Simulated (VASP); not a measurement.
## LaMg: the relaxed cell at several levels

Which functional gives the lattice of LaMg as experiment finds it, and is a dearer one worth its cost? The levels: PBEsol, LDA, PBE, r2SCAN and PBEsol + D3(BJ). The start is a cell from a database of measured crystal structures.

Calculated with VASP 6.6.1; PBEsol; plane waves and PAW (La, Mg), in the first sound run; inputs show where later runs differ.

Most raw output is cut from this account.

### 1. Set-up

Before any relaxation, the start is as follows. The structure is cubic, space group Pm-3m (No. 221). Conventional cell: a = 3.960 Å, b = 3.960 Å, c = 3.960 Å, α = 90.00°, β = 90.00°, γ = 90.00°. Nearest to La lie 8 Mg at 3.43 Å. Nearest to Mg lie 8 La at 3.43 Å. Farther neighbours are not listed.

Coordinates:

```
La Mg
1.0
     3.96000    0.00000    0.00000
     0.00000    3.96000    0.00000
     0.00000    0.00000    3.96000
La Mg
1 1
Direct
  0.00000 0.00000 0.00000
  0.50000 0.50000 0.50000
```

### 2. Relaxation with PBEsol

Properties are meant for the cell that this level of theory prefers, so cell and atoms are relaxed first (ISIF = 3) until forces and stress are small; EDIFFG sets the threshold. PBEsol restores the gradient expansion of exchange and is tuned for the cells of solids.

Input file INCAR:

```
SYSTEM = LaMg
PREC = Accurate
ENCUT = 520
EDIFF = 1E-06
NELM = 100
ISMEAR = -1
SIGMA = 0.05
LREAL = .FALSE.
ALGO = Normal
GGA = PS
NBANDS = 12
LASPH = .TRUE.
LORBIT = 11
LWAVE = .FALSE.
LCHARG = .FALSE.
KPAR = 2
IBRION = 2
NSW = 60
ISIF = 3
EDIFFG = -0.01
```

Input file POSCAR:

```
LaMg
1.0
    3.9600000000      0.0000000000      0.0000000000
    0.0000000000      3.9600000000      0.0000000000
    0.0000000000      0.0000000000      3.9600000000
La Mg
1 1
Direct
    0.0000000000      0.0000000000      0.0000000000
    0.5000000000      0.5000000000      0.5000000000
```

Input file KPOINTS:

```
Automatic mesh
0
Gamma
6 6 6
0 0 0
```

PAW data sets: La and Mg (PBE family, release 64).

Command:

```bash
mpirun -np 2 vasp_std
```

It took 32 s on 2 MPI ranks of AMD EPYC 7R43, shared host; peak memory 0.3 GiB; 62 s of CPU time.

This run has no spin polarisation. Its electron count is odd, so without a moment it is a metal by construction. The k-mesh is coarse for a metal. The PAW data sets were made with PBE, which is usual practice but a small mismatch for other functionals. The run keeps the 48 symmetry operations of its start, so it cannot find a distortion of lower symmetry.

Step by step:

```csv
step,energy less that of the first step (eV),largest force (eV/Å),pressure (GPa),volume (Å³)
1,0.0000,0.0000,-1.05,62.10
2,-0.0063,0.0000,-0.05,60.30
```

| conventional cell, symmetrised | before | after | change |
| --- | --- | --- | --- |
| a (Å) | 3.960 | 3.921 | -1.0 % |
| b (Å) | 3.960 | 3.921 | -1.0 % |
| c (Å) | 3.960 | 3.921 | -1.0 % |
| volume (Å³/atom) | 31.05 | 30.15 | -2.9 % |

The relaxed structure:

```cif
data_structure
_symmetry_space_group_name_H-M 'P 1'
_symmetry_Int_Tables_number 1
_cell_length_a 3.9213
_cell_length_b 3.9213
_cell_length_c 3.9213
_cell_angle_alpha 90.000
_cell_angle_beta 90.000
_cell_angle_gamma 90.000
_cell_volume 60.30
loop_
_atom_site_label
_atom_site_type_symbol
_atom_site_fract_x
_atom_site_fract_y
_atom_site_fract_z
_atom_site_occupancy
La1 La 0.00000 0.00000 0.00000 1
Mg2 Mg 0.50000 0.50000 0.50000 1
```

Numbers from this step:

- electrons: 13
- bands: 12
- irreducible k-points: 20
- symmetry operations: 48
- free energy (TOTEN): -7.248 eV
- energy at zero smearing: -7.235 eV
- Fermi energy: 5.554 eV
- pressure: -0.05211 GPa
- metallic: yes
- SCF cycles over all ionic steps: 23

It ends with forces that vanish by symmetry and a pressure of -0.05 GPa. The volume lies -2.9 % from that of the database's start, which holds the thermal and zero-point expansion of its experiment. The conventional cell has a = 3.921 Å.

### 3. Relaxation with LDA

This step: LDA; plane waves and PAW (La, Mg) (VASP 6.6.1).

LDA, the lowest rung, knows the local density alone.

INCAR, as its differences from that of step 2:

```diff
@@ -9,3 +9,3 @@
 ALGO = Normal
-GGA = PS
+GGA = CA
 NBANDS = 12
```

POSCAR is that of step 2.

KPOINTS is that of step 2.

Command:

```bash
mpirun -np 2 vasp_std
```

Elapsed: 22 s, on 2 MPI ranks; peak memory 0.26 GiB; 42 s of CPU time.

The PAW data sets were made with PBE, though LDA sets exist; this is a small mismatch.

Step by step:

```
step  energy less that of the first step (eV)  largest force (eV/Å)  pressure (GPa)  volume (Å³)
   1                                   0.0000                0.0000           -2.34        62.10
   2                                  -0.0310                0.0000           -0.04        58.11
```

```csv
"conventional cell, symmetrised",before,after,change
a (Å),3.960,3.873,-2.2 %
b (Å),3.960,3.873,-2.2 %
c (Å),3.960,3.873,-2.2 %
volume (Å³/atom),31.05,29.06,-6.4 %
```

The relaxed structure:

```
La Mg
1.0
     3.87334    0.00000    0.00000
     0.00000    3.87334    0.00000
     0.00000    0.00000    3.87334
La Mg
1 1
Direct
  0.00000 0.00000 0.00000
  0.50000 0.50000 0.50000
```

Numbers from this step:

| Item | Value |
| --- | --- |
| free energy (TOTEN) | -7.540 eV |
| energy at zero smearing | -7.527 eV |
| Fermi energy | 5.714 eV |
| pressure | -0.04334 GPa |
| SCF cycles over all ionic steps | 19 |

It ends at 29.06 Å³/atom, -6.4 % from the start, with -0.04 GPa left. The conventional cell has a = 3.873 Å.

### 4. Relaxation with PBE

This step: PBE; plane waves and PAW (La, Mg) (VASP 6.6.1).

PBE, the usual starting point, adds the gradient of the density.

INCAR, as its differences from that of step 3:

```diff
@@ -9,3 +9,3 @@
 ALGO = Normal
-GGA = CA
+GGA = PE
 NBANDS = 12
```

POSCAR is that of step 3.

KPOINTS is that of step 3.

Command:

```bash
mpirun -np 2 vasp_std
```

Run time: 21 s. Hardware: 2 MPI ranks; peak memory 0.31 GiB.

Relaxation path:

```
step  energy less that of the first step (eV)  largest force (eV/Å)  pressure (GPa)  volume (Å³)
   1                                   0.0000                0.0000            0.39        62.10
   2                                  -0.0009                0.0000            0.02        62.77
```

| conventional cell, symmetrised | before | after | change |
| --- | --- | --- | --- |
| a (Å) | 3.960 | 3.974 | +0.4 % |
| b (Å) | 3.960 | 3.974 | +0.4 % |
| c (Å) | 3.960 | 3.974 | +0.4 % |
| volume (Å³/atom) | 31.05 | 31.39 | +1.1 % |

Final coordinates:

```xyz
2
Lattice="3.9743 0.0000 0.0000 0.0000 3.9743 0.0000 0.0000 0.0000 3.9743" Properties=species:S:1:pos:R:3 pbc="T T T"
La    0.0000    0.0000    0.0000
Mg    1.9871    1.9871    1.9871
```

It ends at 31.39 Å³/atom, +1.1 % from the start, with 0.02 GPa left. The conventional cell has a = 3.974 Å.

### 5. Relaxation with r2SCAN

This step: r2SCAN; plane waves and PAW (La, Mg) (VASP 6.6.1).

r2SCAN adds the kinetic-energy density, costs more than a GGA and is run with LASPH.

INCAR, as its differences from that of step 4:

```diff
@@ -9,5 +9,5 @@
 ALGO = Normal
-GGA = PE
+METAGGA = R2SCAN
+LASPH = .TRUE.
 NBANDS = 12
-LASPH = .TRUE.
 LORBIT = 11
```

POSCAR is that of step 4.

KPOINTS is that of step 4.

Command:

```bash
mpirun -np 2 vasp_std
```

Run time: 87 s. Hardware: 2 MPI ranks; peak memory 0.33 GiB; 2.8 min of CPU time.

The steps of the relaxation:

| step | energy less that of the first step (eV) | largest force (eV/Å) | pressure (GPa) | volume (Å³) |
| --- | --- | --- | --- | --- |
| 1 | 0.0000 | 0.0000 | 0.68 | 62.10 |
| 2 | -0.0026 | 0.0000 | 0.01 | 63.29 |

```csv
"conventional cell, symmetrised",before,after,change
a (Å),3.960,3.985,+0.6 %
b (Å),3.960,3.985,+0.6 %
c (Å),3.960,3.985,+0.6 %
volume (Å³/atom),31.05,31.64,+1.9 %
```

Final coordinates:

```cif
data_structure
_symmetry_space_group_name_H-M 'P 1'
_symmetry_Int_Tables_number 1
_cell_length_a 3.9851
_cell_length_b 3.9851
_cell_length_c 3.9851
_cell_angle_alpha 90.000
_cell_angle_beta 90.000
_cell_angle_gamma 90.000
_cell_volume 63.29
loop_
_atom_site_label
_atom_site_type_symbol
_atom_site_fract_x
_atom_site_fract_y
_atom_site_fract_z
_atom_site_occupancy
La1 La 0.00000 0.00000 0.00000 1
Mg2 Mg 0.50000 0.50000 0.50000 1
```

It ends at 31.64 Å³/atom, +1.9 % from the start, with 0.01 GPa left. The conventional cell has a = 3.985 Å.

### 6. Relaxation with PBEsol + D3(BJ)

This step: PBEsol with D3(BJ); plane waves and PAW (La, Mg) (VASP 6.6.1).

A dispersion term adds the long-range attraction that semilocal functionals lack. D3 with Becke-Johnson damping keeps a finite attraction at short range.

INCAR, as its differences from that of step 5:

```diff
@@ -9,5 +9,6 @@
 ALGO = Normal
-METAGGA = R2SCAN
+GGA = PS
+IVDW = 12
+NBANDS = 12
 LASPH = .TRUE.
-NBANDS = 12
 LORBIT = 11
```

POSCAR is that of step 5.

KPOINTS is that of step 5.

Command:

```bash
mpirun -np 2 vasp_std
```

Wall time 37 s (2 MPI ranks); peak memory 0.33 GiB; 72 s of CPU time.

After so large a change of volume the plane waves of the start cell no longer fit, so the final stress carries a basis-set error. Dispersion corrections of this kind ignore metallic screening and tend to overbind metals.

It ends at 28.35 Å³/atom, -8.7 % from the start, with 0.00 GPa left. The conventional cell has a = 3.842 Å. Against plain PBEsol, the dispersion term moves a by -2.0 %.

### 7. The cells as a table

This step: relaxed cells at several levels; plane waves and PAW (VASP 6.6.1).

No new run; the numbers come from the runs before.

Lengths are those of the conventional cell; cost is the wall time of each run, as given at its step, times its ranks, without the set-up around it. Results by level, by row:

```csv
level,volume (Å³/atom),change from the start (%),a (Å),cost (core minutes)
PBEsol,30.15,-2.9,3.921,1.07
LDA,29.06,-6.4,3.873,0.733
PBE,31.39,1.1,3.974,0.7
r2SCAN,31.64,1.9,3.985,2.9
PBEsol + D3(BJ),28.35,-8.7,3.842,1.23
```

### 8. Results

* volume, PBEsol: 30.15 Å³/atom
* volume, LDA: 29.06 Å³/atom
* volume, PBE: 31.39 Å³/atom
* volume, r2SCAN: 31.64 Å³/atom
* volume, PBEsol + D3(BJ): 28.35 Å³/atom

In words: For LaMg the levels give volumes between 28.35 Å³/atom (PBEsol + D3(BJ)) and 31.64 Å³/atom (r2SCAN), a spread of 11.6 %, while the cost of the finished runs spans a factor of 4.1. Against the volume of the start, a cell from experiment, PBE comes nearest (+1.1 %) and PBEsol + D3(BJ) lies farthest (-8.7 %); thermal expansion is in that cell alone. Within 2 % of it: PBE and r2SCAN. The costs hold the number of ionic steps as well as the price of the functional. Adding D3(BJ) to PBEsol changes the volume by -6.0 % (a by -2.0 %). Pairwise corrections of the D and TS kind ignore the screening in a metal, so they may overbind here. Within 0.02 Å all end in space group Pm-3m; the runs can't lower the symmetry of the start. The k-sampling is coarse for a metal, so the Fermi level, pressures and the shape of the cell carry errors. Each is a single relaxation on the plane waves of the start cell, so larger changes of volume carry a basis-set error that was not tested here. Zero-point and thermal expansion are not included.

[Lines on the potential files, build, host, timing and source positions are cut from VASP's logs without a mark.]

[Logs are printed without paths, hosts, clocks, repeated set-up lines and the standing remarks that a program may print on its own settings, such as how far it seeks lower states.]

[Hosts, paths, dates, database ids (printed as entryN), source tags and the programs' standing remarks are cut or masked in the printed files.]

[A measured line is paired with the nearest computed mode of its activity, which favours agreement.]

[In band tables of VASP the shares of atoms and orbitals are scaled to a sum of 1 inside the atoms' spheres.]
